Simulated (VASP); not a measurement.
# EuH3Pd (Pm-3m) in VASP: single point with PBEsol

Aim: the single point of EuH3Pd with PBEsol.

Everything below comes from runs of VASP 6.6.1. Logs are shortened: lines on timing, memory, paths and dates and some standing lists are left out, and cuts for length are marked.

## Step 1: The cell of the first run

Symmetry: Pm-3m, No. 221, cubic system. The conventional cell has a = 3.747 Å, b = 3.747 Å, c = 3.747 Å, α = 90.00°, β = 90.00°, γ = 90.00°. Within 3.5 Å of Eu (site symmetry m-3m) lie 12 H at 2.65 Å and 8 Pd at 3.24 Å. Within 2.5 Å of H (site symmetry 4/mmm) lie 2 Pd at 1.87 Å. Within 2.5 Å of Pd (site symmetry m-3m) lie 6 H at 1.87 Å.

## Step 2: Single point, PBEsol, collinear spin, ferromagnetic start

INCAR

```
SYSTEM = EuH3Pd
PREC     = Accurate       ! precision mode
ENCUT    = 520            ! plane-wave cutoff, eV
EDIFF    = 1E-7           ! SCF threshold, eV
ISMEAR   = 0              ! smearing method
SIGMA    = 0.05           ! smearing width, eV
LREAL    = Auto         
LASPH    = .True.         ! aspherical terms in the spheres
NELM     = 150            ! most SCF steps
ALGO     = Normal         ! electronic algorithm
ISIF     = 2              ! what is computed and relaxed
LWAVE    = .False.        ! write WAVECAR
LCHARG   = .False.        ! write CHGCAR
ISPIN    = 2              ! spin polarisation
MAGMOM   = 7.27 7.27 7.27 7.27 0 0 0 0 0 0 0 0 0 0 0 0 0 0 0 0 ! initial moments
LORBIT   = 11             ! projections on sites
LMAXMIX  = 6              ! l up to which the mixer works
GGA      = PS             ! functional
NBANDS   = 80             ! bands
```

KPOINTS

```
Automatic mesh
0
Gamma
  4 4 4
  0.5 0.5 0.5
```

POSCAR

```
EuH3Pd
1.0
   -3.7469664613      3.7469664613      3.7469664613
    3.7469664613     -3.7469664613      3.7469664613
    3.7469664613      3.7469664613     -3.7469664613
Eu H Pd
4 12 4
Direct
    0.5000000000      0.5000000000      0.5000000000
    0.0000000000      0.0000000000      0.5000000000
    0.0000000000      0.5000000000      0.0000000000
    0.5000000000      0.0000000000      0.0000000000
    0.0000000000      0.2500000000      0.2500000000
    0.5000000000      0.7500000000      0.2500000000
    0.5000000000      0.2500000000      0.7500000000
    0.0000000000      0.7500000000      0.7500000000
    0.2500000000      0.5000000000      0.7500000000
    0.7500000000      0.0000000000      0.7500000000
    0.7500000000      0.5000000000      0.2500000000
    0.2500000000      0.0000000000      0.2500000000
    0.2500000000      0.7500000000      0.5000000000
    0.7500000000      0.2500000000      0.5000000000
    0.7500000000      0.7500000000      0.0000000000
    0.2500000000      0.2500000000      0.0000000000
    0.5000000000      0.0000000000      0.5000000000
    0.0000000000      0.5000000000      0.5000000000
    0.0000000000      0.0000000000      0.0000000000
    0.5000000000      0.5000000000      0.0000000000
```

Potentials or basis: VASP PAW PBE potentials, release 64 (Eu, H, Pd).

Started as:

```
$ cat potpaw_PBE.64/Eu/POTCAR potpaw_PBE.64/H/POTCAR potpaw_PBE.64/Pd/POTCAR > POTCAR
$ mpirun -np 1 vasp_std > vasp.out
```

OUTCAR:

```text
SYSTEM = EuH3Pd
   PREC = Accurate
   ENCUT = 520
   EDIFF = 1E-7
   ISMEAR = 0
   LREAL = Auto
   LASPH = .True.
   NELM = 150
   ISIF = 2
   ISPIN = 2
   LORBIT = 11
   GGA = PS

 ion  position               nearest neighbor table
   1  0.500  0.500  0.500-  17 3.24  18 3.24  19 3.24  20 3.24  20 3.24  17 3.24  18 3.24  19 3.24

   2  0.000  0.000  0.500-  17 3.24  18 3.24  19 3.24  20 3.24  19 3.24  18 3.24  17 3.24  20 3.24

   3  0.000  0.500  0.000-  17 3.24  18 3.24  19 3.24  20 3.24  18 3.24  19 3.24  20 3.24  17 3.24
[... 9 lines left out ...]
  11  0.750  0.500  0.250-  18 1.87  20 1.87
  12  0.250  0.000  0.250-  17 1.87  19 1.87
  13  0.250  0.750  0.500-  17 1.87  18 1.87
  14  0.750  0.250  0.500-  17 1.87  18 1.87
  15  0.750  0.750  0.000-  19 1.87  20 1.87
  16  0.250  0.250  0.000-  19 1.87  20 1.87
  17  0.500  0.000  0.500-   6 1.87   7 1.87  10 1.87  12 1.87  13 1.87  14 1.87   3 3.24   4 3.24
                             1 3.24   2 3.24   4 3.24   1 3.24   2 3.24   3 3.24
  18  0.000  0.500  0.500-   5 1.87   8 1.87   9 1.87  11 1.87  13 1.87  14 1.87   3 3.24   4 3.24
                             1 3.24   2 3.24   3 3.24   2 3.24   1 3.24   4 3.24
  19  0.000  0.000  0.000-   5 1.87   8 1.87  10 1.87  12 1.87  15 1.87  16 1.87   3 3.24   4 3.24
                             1 3.24   2 3.24   2 3.24   3 3.24   4 3.24   1 3.24
  20  0.500  0.500  0.000-   6 1.87   7 1.87   9 1.87  11 1.87  15 1.87  16 1.87   3 3.24   4 3.24
                             1 3.24   2 3.24   1 3.24   4 3.24   3 3.24   2 3.24

  LATTYP: Found a body centered cubic cell.
 ALAT       =     7.4939329226

  Lattice vectors:

 A1 = (  -3.7469664613,   3.7469664613,   3.7469664613)
 A2 = (   3.7469664613,  -3.7469664613,   3.7469664613)
 A3 = (   3.7469664613,   3.7469664613,  -3.7469664613)

Analysis of symmetry for initial positions (statically):
=====================================================================
 Subroutine PRICEL returns following result:

  LATTYP: Found a simple cubic cell.
 ALAT       =     3.7469664613
[... 12 lines left out ...]
 Subroutine GETGRP returns: Found 48 space group operations
 (whereof 48 operations were pure point group operations)
 out of a pool of 48 trial point group operations.

The static configuration has the point symmetry O_h .

Analysis of symmetry for dynamics (positions and initial velocities):
[... 173 lines left out ...]
  ---------------------------------------------------
  ext. energy  EPLUGINS =         0.00000000
  ---------------------------------------------------
  free energy    TOTEN  =      -122.15624311 eV

  energy without entropy =     -122.14617579  energy(sigma->0) =     -122.15120945

 E-fermi :   5.4205     XC(G=0): -11.4101

 val. band max:        5.3584197964   @ k =   0.3750   0.1250   0.1250
 cond. band min:       5.4569341299   @ k =  -0.3750   0.3750   0.1250
 fundamental gap:      0.0985143336
 Fermi energy:         5.4205012367

 spin component 1

 k-point     1 :       0.1250    0.1250    0.1250
  band No.  band energies     occupation
      1     -35.8726      1.00000
      2     -35.8443      1.00000
      3     -35.8443      1.00000
      4     -35.8443      1.00000
      5     -14.8359      1.00000
      6     -14.8359      1.00000
[... 439 lines left out ...]
     71       5.3163      0.99840
     72       5.3204      0.99768
 Fermi energy:         5.4205012367

 spin component 2

 k-point     1 :       0.1250    0.1250    0.1250
  band No.  band energies     occupation
      1     -32.8569      1.00000
      2     -32.8201      1.00000
      3     -32.8201      1.00000
      4     -32.8201      1.00000
      5     -12.7143      1.00000
      6     -12.7143      1.00000
[... 439 lines left out ...]
     71       9.9365      0.00000
     72       9.9367      0.00000
 [bands above 72 left out]

------------------------ aborting loop because EDIFF is reached ----------------------------------------

  FORCE on cell =-STRESS in cart. coord.  units (eV):
  Direction    XX          YY          ZZ          XY          YZ          ZX
  --------------------------------------------------------------------------------------
  -------------------------------------------------------------------------------------
  Total       -0.2617688     -0.2617688     -0.2617688      0.0000000     -0.0000000     -0.0000000
  in kB       -1.9931001     -1.9931001     -1.9931001      0.0000000     -0.0000000     -0.0000000
  external PRESSURE =      -1.9931001 kB  Pullay stress =       0.0000000 kB

 VOLUME and BASIS-vectors are now :
 -----------------------------------------------------------------------------
  energy-cutoff  :      520.00
  volume of cell :      210.43
      direct lattice vectors                 reciprocal lattice vectors
    -3.746966461  3.746966461  3.746966461     0.000000000  0.133441280  0.133441280
     3.746966461 -3.746966461  3.746966461     0.133441280  0.000000000  0.133441280
     3.746966461  3.746966461 -3.746966461     0.133441280  0.133441280  0.000000000

 POSITION                                       TOTAL-FORCE (eV/Angst)
 -----------------------------------------------------------------------------------
      1.87348      1.87348      1.87348         0.000000     -0.000000     -0.000000
      1.87348      1.87348     -1.87348         0.000000     -0.000000      0.000000
      1.87348     -1.87348      1.87348        -0.000000      0.000000     -0.000000
     -1.87348      1.87348      1.87348        -0.000000      0.000000     -0.000000
      1.87348      0.00000      0.00000        -0.000000     -0.000000     -0.000000
      1.87348     -0.00000      3.74697        -0.000000     -0.000000      0.000000
[... 12 lines left out ...]
      0.00000      0.00000      0.00000         0.000000     -0.000000     -0.000000
      0.00000      0.00000      3.74697         0.000000      0.000000      0.000000
 -----------------------------------------------------------------------------------
    total drift:                                0.000000      0.000000     -0.000000

  FREE ENERGIE OF THE ION-ELECTRON SYSTEM (eV)
  ---------------------------------------------------
  free  energy   TOTEN  =      -122.1562431147 eV

  energy  without entropy=     -122.1461757931  energy(sigma->0) =     -122.15120945

 total charge

# of ion       s       p       d       f       tot
--------------------------------------------------
    1        2.028   5.729   0.355   6.610  14.722
    2        2.028   5.729   0.355   6.610  14.722
    3        2.028   5.729   0.355   6.610  14.722
    4        2.028   5.729   0.355   6.610  14.722
    5        0.490   0.020   0.000   0.000   0.510
    6        0.490   0.020   0.000   0.000   0.510
[... 12 lines left out ...]
   19        0.511   0.625   8.607   0.000   9.744
   20        0.511   0.625   8.607   0.000   9.744
--------------------------------------------------
tot         16.038  25.659  35.851  26.439 103.987

 magnetization (x)

# of ion       s       p       d       f       tot
--------------------------------------------------
    1       -0.010  -0.097   0.060   6.574   6.526
    2       -0.010  -0.097   0.060   6.574   6.526
    3       -0.010  -0.097   0.060   6.574   6.526
    4       -0.010  -0.097   0.060   6.574   6.526
    5       -0.012   0.000   0.000   0.000  -0.011
    6       -0.012   0.000   0.000   0.000  -0.011
[... 12 lines left out ...]
   19       -0.002  -0.006  -0.055   0.000  -0.063
   20       -0.002  -0.006  -0.055   0.000  -0.063
--------------------------------------------------
tot         -0.190  -0.410   0.020  26.295  25.715
```

OSZICAR:

```text
N       E                     dE             d eps       ncg     rms          rms(c)
DAV:   1     0.159662999370E+04    0.15966E+04   -0.33892E+04  2992   0.636E+03
DAV:   2     0.454342449550E+03   -0.11423E+04   -0.10309E+04  3080   0.146E+03
DAV:   3     0.215402007265E+02   -0.43280E+03   -0.36262E+03  2680   0.396E+02
[... 30 lines left out ...]
DAV:  34    -0.122156240180E+03   -0.10800E-05   -0.91906E-06  3424   0.177E-02    0.222E-01
DAV:  35    -0.122156241488E+03   -0.13079E-05   -0.56188E-06  2960   0.161E-02    0.113E-01
DAV:  36    -0.122156242525E+03   -0.10377E-05   -0.67703E-06  3288   0.131E-02    0.241E-02
DAV:  37    -0.122156242846E+03   -0.32023E-06   -0.29617E-06  3056   0.105E-02    0.133E-02
DAV:  38    -0.122156243022E+03   -0.17651E-06   -0.14176E-06  2088   0.577E-03    0.896E-03
DAV:  39    -0.122156243115E+03   -0.92439E-07   -0.98541E-07  1856   0.550E-03
   1 F= -.12215624E+03 E0= -.12215121E+03  d E =-.100673E-01  mag=    26.9736
```

Run time: 52 min. Hardware: 1 thread of Intel Xeon 8259CL, shared host; peak memory 0.53 GiB.

Results:

```
Free energy                                           : -122.1562 eV
Pressure                                              : -0.2 GPa
Net moment                                            : 26.97 μB per cell
Site moments                                          : Eu +6.53; H -0.01; Pd -0.06 μB
Valence electrons inside the program's atomic spheres : Eu 14.72; H 0.51; Pd 9.74
```

Levels at points of the mesh, in eV from the Fermi level:
Spin up:
| k point | band 69 | band 70 | band 71 | band 72 | band 73 | band 74 | band 75 | band 76 |
| --- | --- | --- | --- | --- | --- | --- | --- | --- |
| (0.12, 0.12, 0.12) | -0.11 | -0.11 | -0.11 | -0.09 | -0.09 | -0.09 | 0.59 | 0.59 |
Spin down:
| k point | band 44 | band 45 | band 46 | band 47 | band 48 | band 49 |
| --- | --- | --- | --- | --- | --- | --- |
| (0.12, 0.12, 0.12) | -1.34 | -1.34 | -1.34 | 0.93 | 0.93 | 2.28 |

Caveat: the PAW data sets were made with another functional, which shifts forces and pressure a little; spin-orbit coupling is left out, which moves the levels of the heavy elements; semilocal functionals describe open f shells poorly, which spoils levels, moments and volumes. The state reached can hang on the start; a lower one may exist.
